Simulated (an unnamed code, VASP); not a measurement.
# RbH: VASP beside the unnamed code, part 2 of 2

Wanted: the spread between two codes on one cell, functional and k mesh. The structure shown is the end of the unnamed-code relaxation below.

VASP 6.6.1 and the unnamed code.

So far: Set-up; the unnamed code: relaxation, HSE06.

### 3. VASP: single point, HSE06

Level of this step: HSE06; plane waves and PAW (Rb_sv, H) (VASP).

The same cell, functional, mesh and smearing now go to VASP, with its own data sets.

Lines of VASP's logs that name or quote its potential files are left out.

The run reads the wave functions of an earlier VASP run, which isn't shown here.

INCAR reads:

```
SYSTEM = RbH
PREC = Accurate
ENCUT = 400
EDIFF = 1E-06
NELM = 100
ISMEAR = 0
SIGMA = 0.02
LREAL = .FALSE.
ALGO = Normal
LHFCALC = .TRUE.
AEXX = 0.25
GGA = PE
HFSCREEN = 0.208
LASPH = .TRUE.
NBANDS = 11
PRECFOCK = Fast
LORBIT = 11
LWAVE = .FALSE.
LCHARG = .FALSE.
KPAR = 8
ISIF = 2
```

POSCAR reads:

```
RbH
1.0
    0.0000000000      3.0127650000      3.0127650000
    3.0127650000      0.0000000000      3.0127650000
    3.0127650000      3.0127650000      0.0000000000
Rb H
1 1
Direct
    0.0000000000      0.0000000000      0.0000000000
    0.5000000000      0.5000000000      0.5000000000
```

KPOINTS reads:

```
Automatic mesh
0
Gamma
6 6 6
0 0 0
```

PAW data sets: Rb_sv and H (PBE family, release 64).

Launch:

```console
$ mpirun -np 8 vasp_std
```

Numbers of over 12 decimals in the logs are rounded to 6 here.

The log of the run:

```text
[banner, memory and clock lines left out]
running    8 mpi-ranks, on    1 nodes
 distrk:  each k-point on    1 cores,    8 groups
 distr:  one band on    1 cores,    1 groups

 POSCAR found type information on POSCAR RbH
 POSCAR found :  2 types and       2 ions
|                                                                             |
|           W    W    AA    RRRRR   N    N  II  N    N   GGGG   !!!           |
|           W    W   A  A   R    R  NN   N  II  NN   N  G    G  !!!           |
|           W    W  A    A  R    R  N N  N  II  N N  N  G       !!!           |
|           W WW W  AAAAAA  RRRRR   N  N N  II  N  N N  G  GGG   !            |
|           WW  WW  A    A  R   R   N   NN  II  N   NN  G    G                |
|           W    W  A    A  R    R  N    N  II  N    N   GGGG   !!!           |
|                                                                             |
|     For optimal performance we recommend to set                             |
|       NCORE = 2 up to number-of-cores-per-socket                            |
|     NCORE specifies how many cores store one orbital (NPAR=cpu/NCORE).      |
|     This setting can greatly improve the performance of VASP for DFT.       |
|     The default, NCORE=1 might be grossly inefficient on modern             |
|     multi-core architectures or massively parallel machines. Do your        |
|     Unfortunately you need to use the default for GW and RPA                |
|     calculations (for HF NCORE is supported but not extensively tested      |
|     yet).                                                                   |
|                                                                             |

 LDA part: xc-table for (Slater+PW92), standard interpolation
 found WAVECAR, reading the header
 POSCAR, INCAR and KPOINTS ok, starting setup
 FFT: planning ... GRIDC
 FFT: planning ... GRID_SOFT
 FFT: planning ... GRID
 reading WAVECAR
 the WAVECAR file was read successfully
 initial charge from wavefunction
 entering main loop
       N       E                     dE             d eps       ncg     rms          rms(c)
DAV:   1    -0.528043034013E+01   -0.52804E+01   -0.16233E-01   380   0.328E+00    0.762E-01
DAV:   2    -0.528188878219E+01   -0.14584E-02   -0.43518E-03   439   0.442E-01    0.478E-01
DAV:   3    -0.528200848659E+01   -0.11970E-03   -0.48866E-04   543   0.118E-01    0.292E-01
DAV:   4    -0.528208064683E+01   -0.72160E-04   -0.73841E-05   449   0.578E-02    0.181E-01
DAV:   5    -0.528211790486E+01   -0.37258E-04   -0.26422E-05   505   0.372E-02    0.114E-01
DAV:   6    -0.528213437486E+01   -0.16470E-04   -0.60104E-06   417   0.213E-02    0.719E-02
DAV:   7    -0.528214128804E+01   -0.69132E-05   -0.23248E-06   425   0.132E-02    0.456E-02
DAV:   8    -0.528214411287E+01   -0.28248E-05   -0.83095E-07   393   0.811E-03    0.289E-02
DAV:   9    -0.528214531993E+01   -0.12071E-05   -0.38613E-07   349   0.533E-03    0.183E-02
DAV:  10    -0.528214578469E+01   -0.46476E-06   -0.17376E-07   307   0.342E-03
   1 F= -.52821458E+01 E0= -.52821458E+01  d E =-.183269E-34
```

Hardware: 8 MPI ranks of Intel Xeon Platinum 8259CL at 2.50GHz (Skylake/Cascade Lake), shared host.

From OUTCAR (step 3):

```text
ion  position               nearest neighbor table
   1  0.000  0.000  0.000-   2 3.01   2 3.01   2 3.01   2 3.01   2 3.01   2 3.01
   2  0.500  0.500  0.500-   1 3.01   1 3.01   1 3.01   1 3.01   1 3.01   1 3.01

  LATTYP: Found a face centered cubic cell.
 ALAT       =     6.0255300000

 Subroutine GETGRP returns: Found 48 space group operations
 (whereof 48 operations were pure point group operations)

The static configuration has the point symmetry O_h .

 Found     16 irreducible k-points:

   k-points           NKPTS =     16   k-points in BZ     NKDIM =    216   number of bands    NBANDS=     11

   dimension x,y,z NGX =    28 NGY =   28 NGZ =   28
   dimension x,y,z NGXF=    56 NGYF=   56 NGZF=   56

   ENCUT  =  400.0 eV  29.40 Ry    5.42 a.u.   6.95  6.95  6.95*2*pi/ulx,y,z

   NELECT =      10.0000    total number of electrons

 k-points in reciprocal lattice and weights: Automatic mesh
   0.00000000  0.00000000  0.00000000       0.005
   0.16666667  0.00000000  0.00000000       0.037
   0.33333333  0.00000000  0.00000000       0.037
   0.50000000  0.00000000  0.00000000       0.019
   0.16666667  0.16666667  0.00000000       0.028
   0.33333333  0.16666667  0.00000000       0.111
   0.50000000  0.16666667  0.00000000       0.111
  -0.33333333  0.16666667  0.00000000       0.111
  -0.16666667  0.16666667  0.00000000       0.056
[...]
-0.33333333  0.33333333  0.16666667       0.111
  -0.33333333  0.50000000  0.16666667       0.056

  exchange ACFDT corr.  =         0.00000000  see jH, gK, PRB 81, 115126

 average (electrostatic) potential at core
       1 -35.2247       2 -29.8961

 E-fermi :  -1.6158

 k-point     1 :       0.0000    0.0000    0.0000
  band No.  band energies     occupation
      1     -29.7459      2.00000
      2     -12.4672      2.00000
      3     -12.4672      2.00000
      4     -12.4672      2.00000
      5      -3.7229      2.00000
      6       6.1796      0.00000
      7       6.3183      0.00000
      8       6.3183      0.00000
      9       6.3183      0.00000
     10       8.2559      0.00000
    ...

 k-point     2 :       0.1667    0.0000    0.0000
  band No.  band energies     occupation
      1     -29.7354      2.00000
      2     -12.6102      2.00000
      3     -12.4817      2.00000
      4     -12.4817      2.00000
      5      -3.3115      2.00000
      6       4.8771      0.00000
      7       6.2536      0.00000
      8       6.4273      0.00000
      9       6.4273      0.00000
     10       7.7641      0.00000
    ...

 k-point     3 :       0.3333    0.0000    0.0000
  band No.  band energies     occupation
      1     -29.7143      2.00000
      2     -12.8757      2.00000
      3     -12.5105      2.00000
      4     -12.5105      2.00000
      5      -2.3774      2.00000
      6       3.0054      0.00000
      7       5.9629      0.00000
      8       5.9629      0.00000
      9       6.7257      0.00000
     10       8.5478      0.00000
    ...

  Total       -0.0450071     -0.0450071     -0.0450071      0.0000000      0.0000000      0.0000000
  in kB       -1.3184564     -1.3184564     -1.3184564      0.0000000      0.0000000      0.0000000
  external PRESSURE =      -1.3184564 kB  Pullay stress =       0.0000000 kB

  energy-cutoff  :      400.00
  volume of cell :       54.69
      direct lattice vectors                 reciprocal lattice vectors
     0.000000000  3.012765000  3.012765000    -0.165960505  0.165960505  0.165960505
     3.012765000  0.000000000  3.012765000     0.165960505 -0.165960505  0.165960505
     3.012765000  3.012765000  0.000000000     0.165960505  0.165960505 -0.165960505

 POSITION                                       TOTAL-FORCE (eV/Angst)
 -----------------------------------------------------------------------------------
      0.00000      0.00000      0.00000         0.000000      0.000000     -0.000000
      3.01276      3.01276      3.01276         0.000000      0.000000      0.000000
 -----------------------------------------------------------------------------------
    total drift:                                0.000000      0.000000      0.000000

  FREE ENERGIE OF THE ION-ELECTRON SYSTEM (eV)
  ---------------------------------------------------
  free  energy   TOTEN  =        -5.2821457847 eV

  energy  without entropy=       -5.2821457847  energy(sigma->0) =       -5.28214578

 total charge
# of ion       s       p       d       tot
------------------------------------------
    1        1.947   5.410   0.021   7.377
    2        0.494   0.000   0.000   0.494
--------------------------------------------------
tot          2.441   5.410   0.021   7.871

[... 3 further parts left out ...]
```

The run ends at a pressure of -0.13 GPa.

### 4. Side by side

Known differences besides the potentials themselves: exact exchange at q = 0 is treated differently, which shows on coarse meshes; VASP keeps PBE cores, the unnamed code makes them for the functional; the cutoff is 420 eV in the unnamed code and 400 eV in VASP; the unnamed code's pressure holds a Pulay correction, VASP's none; VASP takes a coarser grid for exact exchange (PRECFOCK = Fast). Total energies have different zeros and are not compared.

The two programs side by side:

| quantity | unnamed code | VASP | difference |
| --- | --- | --- | --- |
| pressure (GPa) | -0.02 | -0.13 | +0.11 |
| gap on the k mesh (eV) | 3.909 | 3.907 | +0.002 |

A gap on the mesh is an upper bound, since the band edges may lie between its points.

### 5. Summary of results

| Item | Value |
| --- | --- |
| difference in gap on the k mesh (single point, HSE06) | 0.0015 eV |

In words: The difference in gap on the k mesh is 0.0015 eV (single point, HSE06), within the 0.08 eV picked in this series as the mark of a large difference. 1 further pair of this series is not shown here. How closely two codes agree says nothing of how well the functional describes the real material.

[Lines on the potential files, build, host, timing and source positions are cut from VASP's logs without a mark.]

[Logs are printed without paths, hosts, clocks, repeated set-up lines and the standing remarks that a program may print on its own settings, such as how far it seeks lower states.]

[Hosts, paths, dates, database ids (printed as entryN), source tags and the programs' standing remarks are cut or masked in the printed files.]

[VASP runs that did not converge can be left out without a line of their own.]
